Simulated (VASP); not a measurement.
VASP 6.6.1, PBE single-point calculation, CsCdCl3 (strained measured structure)

INCAR

```
LASPH = .TRUE.
LELF = .TRUE.
SIGMA = 0.02
LREAL = .FALSE.
NELM = 120
IBRION = -1
ENCUT = 520
NBANDS = 29
NSW = 0
LWAVE = .FALSE.
ISIF = 2
LCHARG = .TRUE.
EDIFF = 1E-7
ISMEAR = -1
GGA = PE
PREC = Accurate
```

KPOINTS

```
KPOINTS created by Atomic Simulation Environment
0
Gamma
6 6 6
0 0 0
```

KPOINTS_OPT

```
special points
4
Reciprocal
0.0000000000 0.0000000000 0.0000000000 1
0.0000000000 0.5000000000 0.0000000000 1
0.5000000000 0.5000000000 0.0000000000 1
0.5000000000 0.5000000000 0.5000000000 1
```

POSCAR

```
Cs Cd Cl
 1.0000000000000000
     5.2569604287000002    0.0000000000000000    0.0000000000000000
     0.0000000000000000    5.4183491137999997    0.0000000000000000
     0.0000000000000000    0.0000000000000000    5.2569604287000002
 Cs  Cd  Cl
   1   1   3
Cartesian
  0.0000000000000000  0.0000000000000000  0.0000000000000000
  2.6284802143500001  2.7091745568999994  2.6284802143500001
  0.0000000000000000  2.7091745568999994  2.6284802143500001
  2.6284802143500001  0.0000000000000000  2.6284802143500001
  2.6284802143500001  2.7091745568999994  0.0000000000000000
```

VASP ran with the recommended PBE PAW datasets (42 valence electrons in the cell).

Command

```
mpirun -np 1 vasp_std
```

OSZICAR

```
N       E                     dE             d eps       ncg     rms          rms(c)
DAV:   1     0.297469618077E+03    0.29747E+03   -0.19392E+04  2320   0.128E+03
DAV:   2     0.779641988363E+01   -0.28967E+03   -0.28086E+03  2896   0.271E+02
DAV:   3    -0.153502676829E+02   -0.23147E+02   -0.23071E+02  2788   0.798E+01
DAV:   4    -0.156359839822E+02   -0.28572E+00   -0.28555E+00  2933   0.992E+00
DAV:   5    -0.156399949853E+02   -0.40110E-02   -0.40107E-02  2894   0.117E+00    0.734E+00
DAV:   6    -0.146083311207E+02    0.10317E+01   -0.18935E+00  2933   0.131E+01    0.635E+00
DAV:   7    -0.144926243178E+02    0.11571E+00   -0.61790E-01  2815   0.548E+00    0.369E+00
DAV:   8    -0.144928673393E+02   -0.24302E-03   -0.17587E-01  2887   0.341E+00    0.100E+00
DAV:   9    -0.144890423350E+02    0.38250E-02   -0.24505E-02  2771   0.152E+00    0.223E-01
DAV:  10    -0.144896185795E+02   -0.57624E-03   -0.28365E-03  2918   0.316E-01    0.649E-02
DAV:  11    -0.144897051019E+02   -0.86522E-04   -0.44343E-04  2706   0.184E-01    0.699E-02
DAV:  12    -0.144897159916E+02   -0.10890E-04   -0.69640E-05  2760   0.664E-02    0.412E-03
DAV:  13    -0.144897165658E+02   -0.57428E-06   -0.40572E-06  3039   0.127E-02    0.264E-03
DAV:  14    -0.144897167569E+02   -0.19108E-06   -0.31440E-07  2407   0.328E-03    0.842E-04
DAV:  15    -0.144897167294E+02    0.27504E-07   -0.25763E-08  1983   0.103E-03
   1 F= -.14489717E+02 E0= -.14489717E+02  d E =-.526144E-12
       N       E                     dE             ncg
DAV:   1     0.473145327201E+04   -0.30897E+04      232
DAV:   2     0.359252569959E+04   -0.11389E+04      284
DAV:   3     0.350076210558E+04   -0.91764E+02      272
DAV:   4     0.349950308341E+04   -0.12590E+01      307
DAV:   5     0.349948830859E+04   -0.14775E-01      278
DAV:   6     0.349948796361E+04   -0.34498E-03      296
DAV:   7     0.349948795426E+04   -0.93478E-05      278
DAV:   8     0.349948795399E+04   -0.27887E-06      304
DAV:   9     0.349948795398E+04   -0.81700E-08      206
```

From OUTCAR

```
k-points           NKPTS =     40   k-points in BZ     NKDIM =     40   number of bands    NBANDS=     29

   NELECT =      42.0000    total number of electrons

   dimension x,y,z NGX =    40 NGY =   40 NGZ =   40
   dimension x,y,z NGXF=    80 NGYF=   80 NGZF=   80

  energy-cutoff  :      520.00
  volume of cell :      149.74
      direct lattice vectors                 reciprocal lattice vectors
     5.256960429  0.000000000  0.000000000     0.190223992  0.000000000  0.000000000
     0.000000000  5.418349114  0.000000000     0.000000000  0.184558060  0.000000000
     0.000000000  0.000000000  5.256960429     0.000000000  0.000000000  0.190223992

 k-points in reciprocal lattice and weights: KPOINTS created by Atomic Simulation Env
   0.00000000  0.00000000  0.00000000       0.005
   0.16666667  0.00000000  0.00000000       0.019
   0.33333333  0.00000000  0.00000000       0.019
   0.50000000  0.00000000  0.00000000       0.009
   0.00000000  0.16666667  0.00000000       0.009
   0.16666667  0.16666667  0.00000000       0.037
   0.33333333  0.16666667  0.00000000       0.037
   0.50000000  0.16666667  0.00000000       0.019
   ...

 E-fermi :   0.0736

 k-point     1 :       0.0000    0.0000    0.0000
  band No.  band energies     occupation
      1     -19.3874      2.00000
      2     -13.7844      2.00000
      3     -13.3609      2.00000
      4     -13.2209      2.00000
      5      -6.8934      2.00000
      6      -6.8836      2.00000
      7      -6.8836      2.00000
      8      -6.6749      2.00000
      9      -6.6438      2.00000
     10      -6.2652      2.00000
     11      -6.2446      2.00000
     12      -6.2446      2.00000
     13      -3.0011      2.00000
     14      -3.0011      2.00000
     15      -2.8349      2.00000
     16      -1.1939      2.00000
     17      -1.1358      2.00000
     18      -1.1358      2.00000
     19      -0.8933      2.00000
     20      -0.8885      2.00000
     21      -0.8885      2.00000
     22       1.2659      0.00000
     23       5.5358      0.00000
     24       5.8980      0.00000
     25       5.9973      0.00000
     26       7.0637      0.00000
     27       7.0637      0.00000
     28       7.1889      0.00000
     29      10.7042      0.00000

 k-point     2 :       0.1667    0.0000    0.0000
  band No.  band energies     occupation
      1     -19.3857      2.00000
      2     -13.7502      2.00000
      3     -13.3688      2.00000
      4     -13.2253      2.00000
      5      -6.9056      2.00000
      6      -6.8967      2.00000
      7      -6.8834      2.00000
      8      -6.8343      2.00000
      9      -6.6664      2.00000
     10      -6.2463      2.00000
     11      -6.2267      2.00000
     12      -6.2219      2.00000
     13      -2.9771      2.00000
     14      -2.9212      2.00000
     15      -2.8141      2.00000
     16      -1.2163      2.00000
     17      -1.2047      2.00000
     18      -1.1659      2.00000
     19      -1.1155      2.00000
     20      -0.9330      2.00000
     21      -0.9289      2.00000
     22       1.8269      0.00000
     23       5.8520      0.00000
     24       6.1605      0.00000
     25       6.2547      0.00000
     26       7.1631      0.00000
     27       7.2967      0.00000
     28       7.4364      0.00000
     29      10.3886      0.00000

 k-point     3 :       0.3333    0.0000    0.0000
  band No.  band energies     occupation
      1     -19.3823      2.00000
      2     -13.6737      2.00000
      3     -13.3921      2.00000
      4     -13.2332      2.00000
      5      -7.1526      2.00000
      6      -6.9289      2.00000
      7      -6.9213      2.00000
      8      -6.8831      2.00000
      9      -6.6669      2.00000
     10      -6.2093      2.00000
     11      -6.1952      2.00000
     12      -6.1914      2.00000
     13      -2.9302      2.00000
     14      -2.7753      2.00000
     15      -2.7581      2.00000
     16      -1.5460      2.00000
     17      -1.2668      2.00000
     18      -1.2387      2.00000
     19      -1.2086      2.00000
     20      -1.0305      2.00000
     21      -1.0243      2.00000
     22       3.0426      0.00000
     23       6.4613      0.00000
     24       6.8111      0.00000
     25       7.0590      0.00000
     26       7.4194      0.00000
     27       7.8687      0.00000
     28       8.0497      0.00000
     29       8.9414      0.00000

 k-point     4 :       0.5000    0.0000    0.0000
  band No.  band energies     occupation
      1     -19.3806      2.00000
      2     -13.6280      2.00000
      3     -13.4108      2.00000
      4     -13.2368      2.00000
      5      -7.2986      2.00000
      6      -6.9400      2.00000
      7      -6.9330      2.00000
      8      -6.8829      2.00000
      9      -6.6669      2.00000
     10      -6.1912      2.00000
     11      -6.1848      2.00000
     12      -6.1740      2.00000
     13      -2.9075      2.00000
     14      -2.7576      2.00000
     15      -2.6625      2.00000
     16      -1.7349      2.00000
     17      -1.3142      2.00000
     18      -1.2245      2.00000
     19      -1.2123      2.00000
     20      -1.1022      2.00000
     21      -1.0880      2.00000
     22       3.8526      0.00000
     23       6.7693      0.00000
     24       7.1766      0.00000
     25       7.6043      0.00000
     26       7.9346      0.00000
     27       7.9628      0.00000
     28       8.2674      0.00000
     29       8.4889      0.00000

 k-point     5 :       0.0000    0.1667    0.0000
  band No.  band energies     occupation
      1     -19.3861      2.00000
      2     -13.7684      2.00000
      3     -13.3601      2.00000
      4     -13.2237      2.00000
      5      -6.8933      2.00000
      6      -6.8931      2.00000
      7      -6.8931      2.00000
      8      -6.8097      2.00000
      9      -6.6437      2.00000
     10      -6.2364      2.00000
     11      -6.2289      2.00000
     12      -6.2289      2.00000
     13      -2.9910      2.00000
     14      -2.9910      2.00000
     15      -2.7628      2.00000
     16      -1.2323      2.00000
     17      -1.1509      2.00000
     18      -1.1506      2.00000
     19      -1.1506      2.00000
     20      -0.9245      2.00000
     21      -0.9245      2.00000
     22       1.7764      0.00000
     23       5.8281      0.00000
     24       6.1240      0.00000
     25       6.2343      0.00000
     26       7.2768      0.00000
     27       7.3025      0.00000
     28       7.3025      0.00000
     29      10.1607      0.00000

 k-point     6 :       0.1667    0.1667    0.0000
  band No.  band energies     occupation
      1     -19.3845      2.00000
      2     -13.7335      2.00000
      3     -13.3679      2.00000
      4     -13.2275      2.00000
      5      -6.9052      2.00000
      6      -6.9044      2.00000
      7      -6.8915      2.00000
      8      -6.8855      2.00000
      9      -6.7373      2.00000
     10      -6.2446      2.00000
     11      -6.2142      2.00000
     12      -6.2019      2.00000
     13      -3.1939      2.00000
     14      -2.9598      2.00000
     15      -2.4393      2.00000
     16      -1.3938      2.00000
     17      -1.2988      2.00000
     18      -1.1844      2.00000
     19      -1.1223      2.00000
     20      -0.9672      2.00000
     21      -0.8300      2.00000
     22       2.2032      0.00000
     23       6.1128      0.00000
     24       6.3305      0.00000
     25       6.4643      0.00000
     26       7.3919      0.00000
     27       7.5171      0.00000
     28       7.5309      0.00000
     29       9.7927      0.00000

 k-point     7 :       0.3333    0.1667    0.0000
  band No.  band energies     occupation
      1     -19.3812      2.00000
      2     -13.6545      2.00000
      3     -13.3920      2.00000
      4     -13.2343      2.00000
      5      -7.1663      2.00000
      6      -6.9267      2.00000
      7      -6.9261      2.00000
      8      -6.8898      2.00000
      9      -6.7618      2.00000
     10      -6.2335      2.00000
     11      -6.1895      2.00000
     12      -6.1851      2.00000
     13      -3.3078      2.00000
     14      -2.8966      2.00000
     15      -2.0970      2.00000
     16      -1.6787      2.00000
     17      -1.3954      2.00000
     18      -1.2367      2.00000
     19      -1.0899      2.00000
     20      -1.0669      2.00000
     21      -0.8585      2.00000
     22       3.2724      0.00000
     23       6.6965      0.00000
     24       6.8831      0.00000
     25       7.1801      0.00000
     26       7.6255      0.00000
     27       7.9667      0.00000
     28       8.1015      0.00000
     29       8.6495      0.00000

 ...

  Total        0.7025268     -0.2625095      0.7025268     -0.0000000     -0.0000000      0.0000000
  in kB        7.5168704     -2.8087892      7.5168704     -0.0000000     -0.0000000      0.0000000
  external PRESSURE =       4.0749839 kB  Pullay stress =       0.0000000 kB

 POSITION                                       TOTAL-FORCE (eV/Angst)
 -----------------------------------------------------------------------------------
      0.00000      0.00000      0.00000         0.000000      0.000000      0.000000
      2.62848      2.70917      2.62848         0.000000      0.000000      0.000000
      0.00000      2.70917      2.62848         0.000000      0.000000      0.000000
      2.62848      0.00000      2.62848         0.000000      0.000000      0.000000
      2.62848      2.70917      0.00000         0.000000      0.000000      0.000000
 -----------------------------------------------------------------------------------
    total drift:                                0.000000      0.000000     -0.000000

  FREE ENERGIE OF THE ION-ELECTRON SYSTEM (eV)
  ---------------------------------------------------
  free  energy   TOTEN  =       -14.4897167294 eV

  energy  without entropy=      -14.4897167294  energy(sigma->0) =      -14.48971673
```

* gap between bands v and c: 1.69 eV
* least direct gap: 2.15 eV
* pressure: 0.4 GPa

Band v is the last that the valence electrons fill when counted band by band, and c is the next.

The run took about 2 min on one core of a shared host (Intel Xeon Platinum 8488C) and held 0.4 GiB at most.
